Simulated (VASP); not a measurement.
# Ca3GeN (Ca3GeN (Pm-3m)) (Pm-3m) in VASP: further runs

Ca3GeN (Ca3GeN (Pm-3m)) is run at these levels: PBEsol; tasks: single point, relaxation of cell and atoms.

Everything below comes from runs of VASP 6.6.1. Logs are shortened: lines on timing, memory, paths and dates and some standing lists are left out, and cuts for length are marked.

## Step 1: The cell of the first run

Symmetry: Pm-3m, No. 221, cubic system. The conventional cell has a = 4.756 Å, b = 4.756 Å, c = 4.756 Å, α = 90.00°, β = 90.00°, γ = 90.00°. Ca (site symmetry 4/mmm) has 2 N at 2.38 Å within 3.1 Å. Ge (site symmetry m-3m) has 12 Ca at 3.36 Å and 8 N at 4.12 Å within 4.4 Å. N (site symmetry m-3m) has 6 Ca at 2.38 Å within 3.1 Å.

## Step 2: Single point, PBEsol

The input, INCAR:

```
PREC = Accurate ; ENCUT = 520
EDIFF = 1E-7 ; ISMEAR = -1
SIGMA = 0.05 ; LREAL = F
LASPH = T ; NELM = 80
ALGO = Normal ; ISIF = 2
LWAVE = F ; LCHARG = F
GGA = PS ; NBANDS = 32
```

The input, KPOINTS:

```
regular mesh
0
Gamma
  8 8 8
```

The input, POSCAR:

```
Ca3GeN
1.0
    4.7555311477      0.0000000000      0.0000000000
    0.0000000000      4.7555311477      0.0000000000
    0.0000000000      0.0000000000      4.7555311477
Ca Ge N
3 1 1
Direct
    0.5000000000      0.0000000000      0.5000000000
    0.0000000000      0.5000000000      0.5000000000
    0.5000000000      0.5000000000      0.0000000000
    0.0000000000      0.0000000000      0.0000000000
    0.5000000000      0.5000000000      0.5000000000
```

Potentials or basis: VASP PAW PBE potentials, release 64 (Ca_sv, Ge_d, N).

On the command line:

```sh
> cat potpaw_PBE.64/Ca_sv/POTCAR potpaw_PBE.64/Ge_d/POTCAR potpaw_PBE.64/N/POTCAR > POTCAR
> mpirun -np 1 vasp_std > vasp.out
```

OUTCAR:

```text
PREC = Accurate
   ENCUT = 520
   EDIFF = 1E-7
   ISMEAR = -1
   LREAL = F
   LASPH = T
   NELM = 80
   ISIF = 2
   GGA = PS

 ion  position               nearest neighbor table
   1  0.500  0.000  0.500-   5 2.38   5 2.38
   2  0.000  0.500  0.500-   5 2.38   5 2.38
   3  0.500  0.500  0.000-   5 2.38   5 2.38
   4  0.000  0.000  0.000-
   5  0.500  0.500  0.500-   1 2.38   2 2.38   3 2.38   3 2.38   1 2.38   2 2.38

  LATTYP: Found a simple cubic cell.
 ALAT       =     4.7555311477

  Lattice vectors:

 A1 = (   4.7555311477,   0.0000000000,   0.0000000000)
 A2 = (   0.0000000000,   4.7555311477,   0.0000000000)
 A3 = (   0.0000000000,   0.0000000000,   4.7555311477)

Analysis of symmetry for initial positions (statically):
=====================================================================
 Subroutine PRICEL returns:
 Original cell was already a primitive cell.

 Routine SETGRP: Setting up the symmetry group for a
 simple cubic supercell.

 Subroutine GETGRP returns: Found 48 space group operations
 (whereof 48 operations were pure point group operations)
 out of a pool of 48 trial point group operations.

The static configuration has the point symmetry O_h .

Analysis of symmetry for dynamics (positions and initial velocities):
=====================================================================
 Subroutine PRICEL returns:
 Original cell was already a primitive cell.

 Routine SETGRP: Setting up the symmetry group for a
 simple cubic supercell.

 Subroutine GETGRP returns: Found 48 space group operations
 (whereof 48 operations were pure point group operations)
 out of a pool of 48 trial point group operations.

The dynamic configuration has the point symmetry O_h .

 Subroutine INISYM returns: Found 48 space group operations
 (whereof 48 operations are pure point group operations),
 and found     1 'primitive' translations

----------------------------------------------------------------------------------------

                                     Primitive cell

  volume of cell :     107.5467

  direct lattice vectors                    reciprocal lattice vectors
     4.755531148  0.000000000  0.000000000     0.210281453  0.000000000  0.000000000
[... 84 lines left out ...]
   ISTART =      0    job   : 0-new  1-cont  2-samecut
   ICHARG =      2    charge: 1-file 2-atom 10-const
   ISPIN  =      1    spin polarized calculation?
   LNONCOLLINEAR =      F non collinear calculations
   LSORBIT =      F    spin-orbit coupling
   LASPH  =      T    aspherical Exc in radial PAW
   ENCUT  =  520.0 eV  38.22 Ry    6.18 a.u.   8.84  8.84  8.84*2*pi/ulx,y,z
   NELM   =     80;   NELMIN=  2; NELMDL= -5     # of ELM steps
   EDIFF  = 0.1E-06   stopping-criterion for ELM
   LREAL  =      F    real-space projection
   EDIFFG = 0.1E-05   stopping-criterion for IOM
   NSW    =      0    number of steps for IOM
   IBRION =     -1    ionic relax: 0-MD 1-quasi-New 2-CG
   NFREE  =      0    steps in history (QN), initial steepest desc. (CG)
   ISIF   =      2    stress and relaxation
   ISYM   =      2    0-nonsym 1-usesym 2-fastsym
   POTIM  = 0.5000    time-step for ionic-motion
   TEBEG  =    0.0;   TEEND  =   0.0 temperature during run
   PSTRESS=    0.0 pullay stress
   NELECT =      49.0000    total number of electrons
   NUPDOWN=      -1.0000    fix difference up-down
   EMIN   =  10.00;   EMAX   =-10.00  energy-range for DOS
   EFERMI =   0.00;   METHOD = LEGACY
   ISMEAR =    -1;   SIGMA  =   0.05  broadening in eV -4-tet -1-fermi 0-gaus
   EFERMI_NEDOS =   21; number of points for ismear=-14 and -15
   IALGO  =     38    algorithm
   IMIX   =      4    mixing-type and parameters
     AMIX     =   0.40;   BMIX     =  1.00
     AMIX_MAG =   1.60;   BMIX_MAG =  1.00
  volume/ion in A,a.u.               =      21.51       145.15
  Fermi-wavevector in a.u.,A,eV,Ry     =   1.259721  2.380528 21.591057  1.586898
  Thomas-Fermi vector in A             =   2.393267
   LORBIT       =      0    0 simple, 1 ext, 2 COOP (PROOUT), +10 PAW based schemes
   GGA     = PS    functional components
   LHFCALC =     F    Hartree Fock is set to
   AEXX    =    0.0000 exact exchange contribution
   IVDW    =     0    specifies the selected vdW correction
   LEPSILON=     F    determine dielectric tensor
   LRPA    =     F    only Hartree local field effects (RPA)
 non-spin polarized calculation
  energy-cutoff  :      520.00
  volume of cell :      107.55
 maximum number of plane-waves:      2945
 NGX is ok and might be reduce to    36
   NGX = 17   NGY = 17   NGZ = 17

 number of electron      48.9999993 magnetization

 Free energy of the ion-electron system (eV)
  ---------------------------------------------------
  ext. energy  EPLUGINS =         0.00000000
  ---------------------------------------------------
  free energy    TOTEN  =       -23.92819024 eV

  energy without entropy =      -23.89526785  energy(sigma->0) =      -23.91172905

 E-fermi :   3.1185     XC(G=0):  -9.8144

 val. band max:        3.0791998322   @ k =   0.2500   0.2500   0.1250
 cond. band min:       3.1235344676   @ k =   0.5000   0.1250   0.0000
 fundamental gap:      0.0443346354
 Fermi energy:         3.1184733982

 k-point     1 :       0.0000    0.0000    0.0000
  band No.  band energies     occupation
      1     -36.3735      2.00000
      2     -36.2676      2.00000
      3     -36.2676      2.00000
      4     -19.9707      2.00000
      5     -19.9707      2.00000
      6     -19.9707      2.00000
[... 829 lines left out ...]
     31       7.5530      0.00000
     32       8.0122      0.00000

 [... further k-points ...]
[... 5 lines left out ...]
  --------------------------------------------------------------------------------------
  -------------------------------------------------------------------------------------
  Total        0.1498781      0.1498781      0.1498781      0.0000000      0.0000000     -0.0000000
  in kB        2.2328091      2.2328091      2.2328091      0.0000000      0.0000000     -0.0000000
  external PRESSURE =       2.2328091 kB  Pullay stress =       0.0000000 kB

 VOLUME and BASIS-vectors are now :
 -----------------------------------------------------------------------------
  energy-cutoff  :      520.00
  volume of cell :      107.55
      direct lattice vectors                 reciprocal lattice vectors
     4.755531148  0.000000000  0.000000000     0.210281453  0.000000000  0.000000000
     0.000000000  4.755531148  0.000000000     0.000000000  0.210281453  0.000000000
     0.000000000  0.000000000  4.755531148     0.000000000  0.000000000  0.210281453

 POSITION                                       TOTAL-FORCE (eV/Angst)
 -----------------------------------------------------------------------------------
      2.37777      0.00000      2.37777         0.000000      0.000000      0.000000
      0.00000      2.37777      2.37777         0.000000      0.000000      0.000000
      2.37777      2.37777      0.00000         0.000000      0.000000      0.000000
      0.00000      0.00000      0.00000         0.000000      0.000000      0.000000
      2.37777      2.37777      2.37777         0.000000      0.000000      0.000000
 -----------------------------------------------------------------------------------
    total drift:                                0.000000      0.000000      0.000000

  FREE ENERGIE OF THE ION-ELECTRON SYSTEM (eV)
  ---------------------------------------------------
  free  energy   TOTEN  =       -23.9281902401 eV

  energy  without entropy=      -23.8952678543  energy(sigma->0) =      -23.91172905
```

OSZICAR:

```text
N       E                     dE             d eps       ncg     rms          rms(c)
DAV:   1     0.527960664171E+03    0.52796E+03   -0.23862E+04  2600   0.238E+03
DAV:   2     0.431207380856E+02   -0.48484E+03   -0.46819E+03  2272   0.692E+02
DAV:   3    -0.233334985470E+02   -0.66454E+02   -0.65295E+02  3312   0.167E+02
DAV:   4    -0.281615925219E+02   -0.48281E+01   -0.47950E+01  3096   0.479E+01
DAV:   5    -0.284443861917E+02   -0.28279E+00   -0.28248E+00  3984   0.949E+00    0.116E+01
DAV:   6    -0.242675118923E+02    0.41769E+01   -0.26815E+01  2712   0.175E+01    0.596E+00
DAV:   7    -0.240459908796E+02    0.22152E+00   -0.28126E+00  2808   0.626E+00    0.285E+00
DAV:   8    -0.239342163246E+02    0.11177E+00   -0.67741E-01  2816   0.419E+00    0.638E-01
DAV:   9    -0.239300684236E+02    0.41479E-02   -0.63187E-02  3408   0.124E+00    0.433E-01
DAV:  10    -0.239295170054E+02    0.55142E-03   -0.35208E-02  3104   0.858E-01    0.165E-01
DAV:  11    -0.239281142722E+02    0.14027E-02   -0.88269E-03  2832   0.586E-01    0.909E-02
DAV:  12    -0.239282093412E+02   -0.95069E-04   -0.54466E-04  3216   0.144E-01    0.186E-02
DAV:  13    -0.239281895872E+02    0.19754E-04   -0.13736E-04  3000   0.824E-02    0.752E-03
DAV:  14    -0.239281902364E+02   -0.64919E-06   -0.10794E-05  2944   0.229E-02    0.420E-03
DAV:  15    -0.239281900435E+02    0.19288E-06   -0.22476E-06  2704   0.994E-03    0.195E-03
DAV:  16    -0.239281903024E+02   -0.25896E-06   -0.38786E-07  2232   0.385E-03    0.638E-04
DAV:  17    -0.239281902401E+02    0.62325E-07   -0.70832E-08  1752   0.160E-03
   1 F= -.23928190E+02 E0= -.23911729E+02  d E =-.329224E-01
```

stdout:

```text
POSCAR found type information on POSCAR CaGeN
 POSCAR found :  3 types and       5 ions
 scaLAPACK will be used
 -----------------------------------------------------------------------------
|                                                                             |
|                                                                             |
|     You enforced a specific xc type in the INCAR file but a different       |
|     I HOPE YOU KNOW WHAT YOU ARE DOING!                                     |
|                                                                             |
 -----------------------------------------------------------------------------

 LDA part: xc-table for (Slater+PW92), standard interpolation
 POSCAR, INCAR and KPOINTS ok, starting setup
 FFT: planning ... GRIDC
 FFT: planning ... GRID_SOFT
 FFT: planning ... GRID
 WAVECAR not read
 entering main loop
```

Wall time 48 s (1 thread of Intel Xeon 6975P-C (Granite Rapids), shared host); peak memory 0.27 GiB.

Results:

```
Free energy : -23.9282 eV
Pressure    : 0.2 GPa
```

Caveat: the PAW data sets were made with another functional, which shifts forces and pressure a little.

## Step 3: Relaxation of cell and atoms, PBEsol

This run uses another cell than the first one, of 22.18 Å³/atom, 1.031 times its volume.

The input, INCAR:

```
ALGO     = Normal         # electronic algorithm
EDIFF    = 1E-6           # SCF threshold, eV
EDIFFG   = -0.01          # ionic threshold
ENCUT    = 600            # plane-wave cutoff, eV
GGA      = PS             # functional
IBRION   = 2              # ionic algorithm
ISIF     = 3              # what is computed and relaxed
ISMEAR   = -1             # smearing method
LASPH    = T              # aspherical terms in the spheres
LCHARG   = F              # write CHGCAR
LREAL    = F              # projectors in reciprocal space
LWAVE    = F              # write WAVECAR
NELM     = 100            # most SCF steps
NSW      = 80             # ionic steps
PREC     = Accurate       # precision mode
SIGMA    = 0.05           # smearing width, eV
```

The input, KPOINTS:

```
k-points
0
Gamma
  8 8 8
```

Changes to POSCAR since step 2:

```diff
@@ -2,5 +2,5 @@
 1.0
-    4.7555311477      0.0000000000      0.0000000000
-    0.0000000000      4.7555311477      0.0000000000
-    0.0000000000      0.0000000000      4.7555311477
+    4.8041831000      0.0000000000      0.0000000000
+    0.0000000000      4.8041831000      0.0000000000
+    0.0000000000      0.0000000000      4.8041831000
 Ca Ge N
```

Potentials or basis: VASP PAW PBE potentials, release 64 (Ca_sv, Ge_d, N).

On the command line:

```sh
> cat potpaw_PBE.64/Ca_sv/POTCAR potpaw_PBE.64/Ge_d/POTCAR potpaw_PBE.64/N/POTCAR > POTCAR
> mpirun -np 1 vasp_std > vasp.out
```

It took 2 min on 1 thread of Intel Xeon 6975P-C (Granite Rapids), shared host; peak memory 0.34 GiB.

The run converged. Its results:

* Free energy: -23.9324 eV
* Relaxed volume: 21.59 Å³/atom
* Relaxed cell: a = 4.762 Å, b = 4.762 Å, c = 4.762 Å, α = 90.00°, β = 90.00°, γ = 90.00°
* Space group after relaxing (to 0.05 Å): Pm-3m (No. 221)
* Energy gained by relaxing: 2.8 meV/atom
* Ionic steps: 3
* Pressure after relaxing: 0.0 GPa

Step by step:
```tsv
step	energy change (eV)	largest force (eV/Å)	pressure (GPa)	volume (Å³)
1	0.0000	0.0000	-1.51	110.88
2	-0.0138	0.0000	0.23	107.55
3	-0.0140	0.0000	0.00	107.96
```

Final structure:
```
Ca Ge N
1.0
     4.76165    0.00000    0.00000
     0.00000    4.76165    0.00000
     0.00000    0.00000    4.76165
Ca Ge N
3 1 1
Direct
  0.50000 0.00000 0.50000
  0.00000 0.50000 0.50000
  0.50000 0.50000 0.00000
  0.00000 0.00000 0.00000
  0.50000 0.50000 0.50000
```

Levels at points of the mesh, in eV from the Fermi level:
```csv
k point,band 22,band 23,band 24,band 25,band 26,band 27,band 28,band 29
"(0.00, 0.00, 0.00)",-0.67,1.13,1.13,1.13,1.16,1.16,2.15,2.15
"(0.50, 0.00, 0.00)",-0.74,-0.74,0.03,0.03,2.28,2.71,3.25,3.81
"(0.50, 0.50, 0.00)",-1.00,-0.75,-0.75,-0.12,3.12,3.49,3.49,3.83
"(0.50, 0.50, 0.50)",-2.41,-0.67,-0.67,-0.67,2.82,2.82,2.82,4.15
```

Caveat: the PAW data sets were made with another functional, which shifts forces and pressure a little.
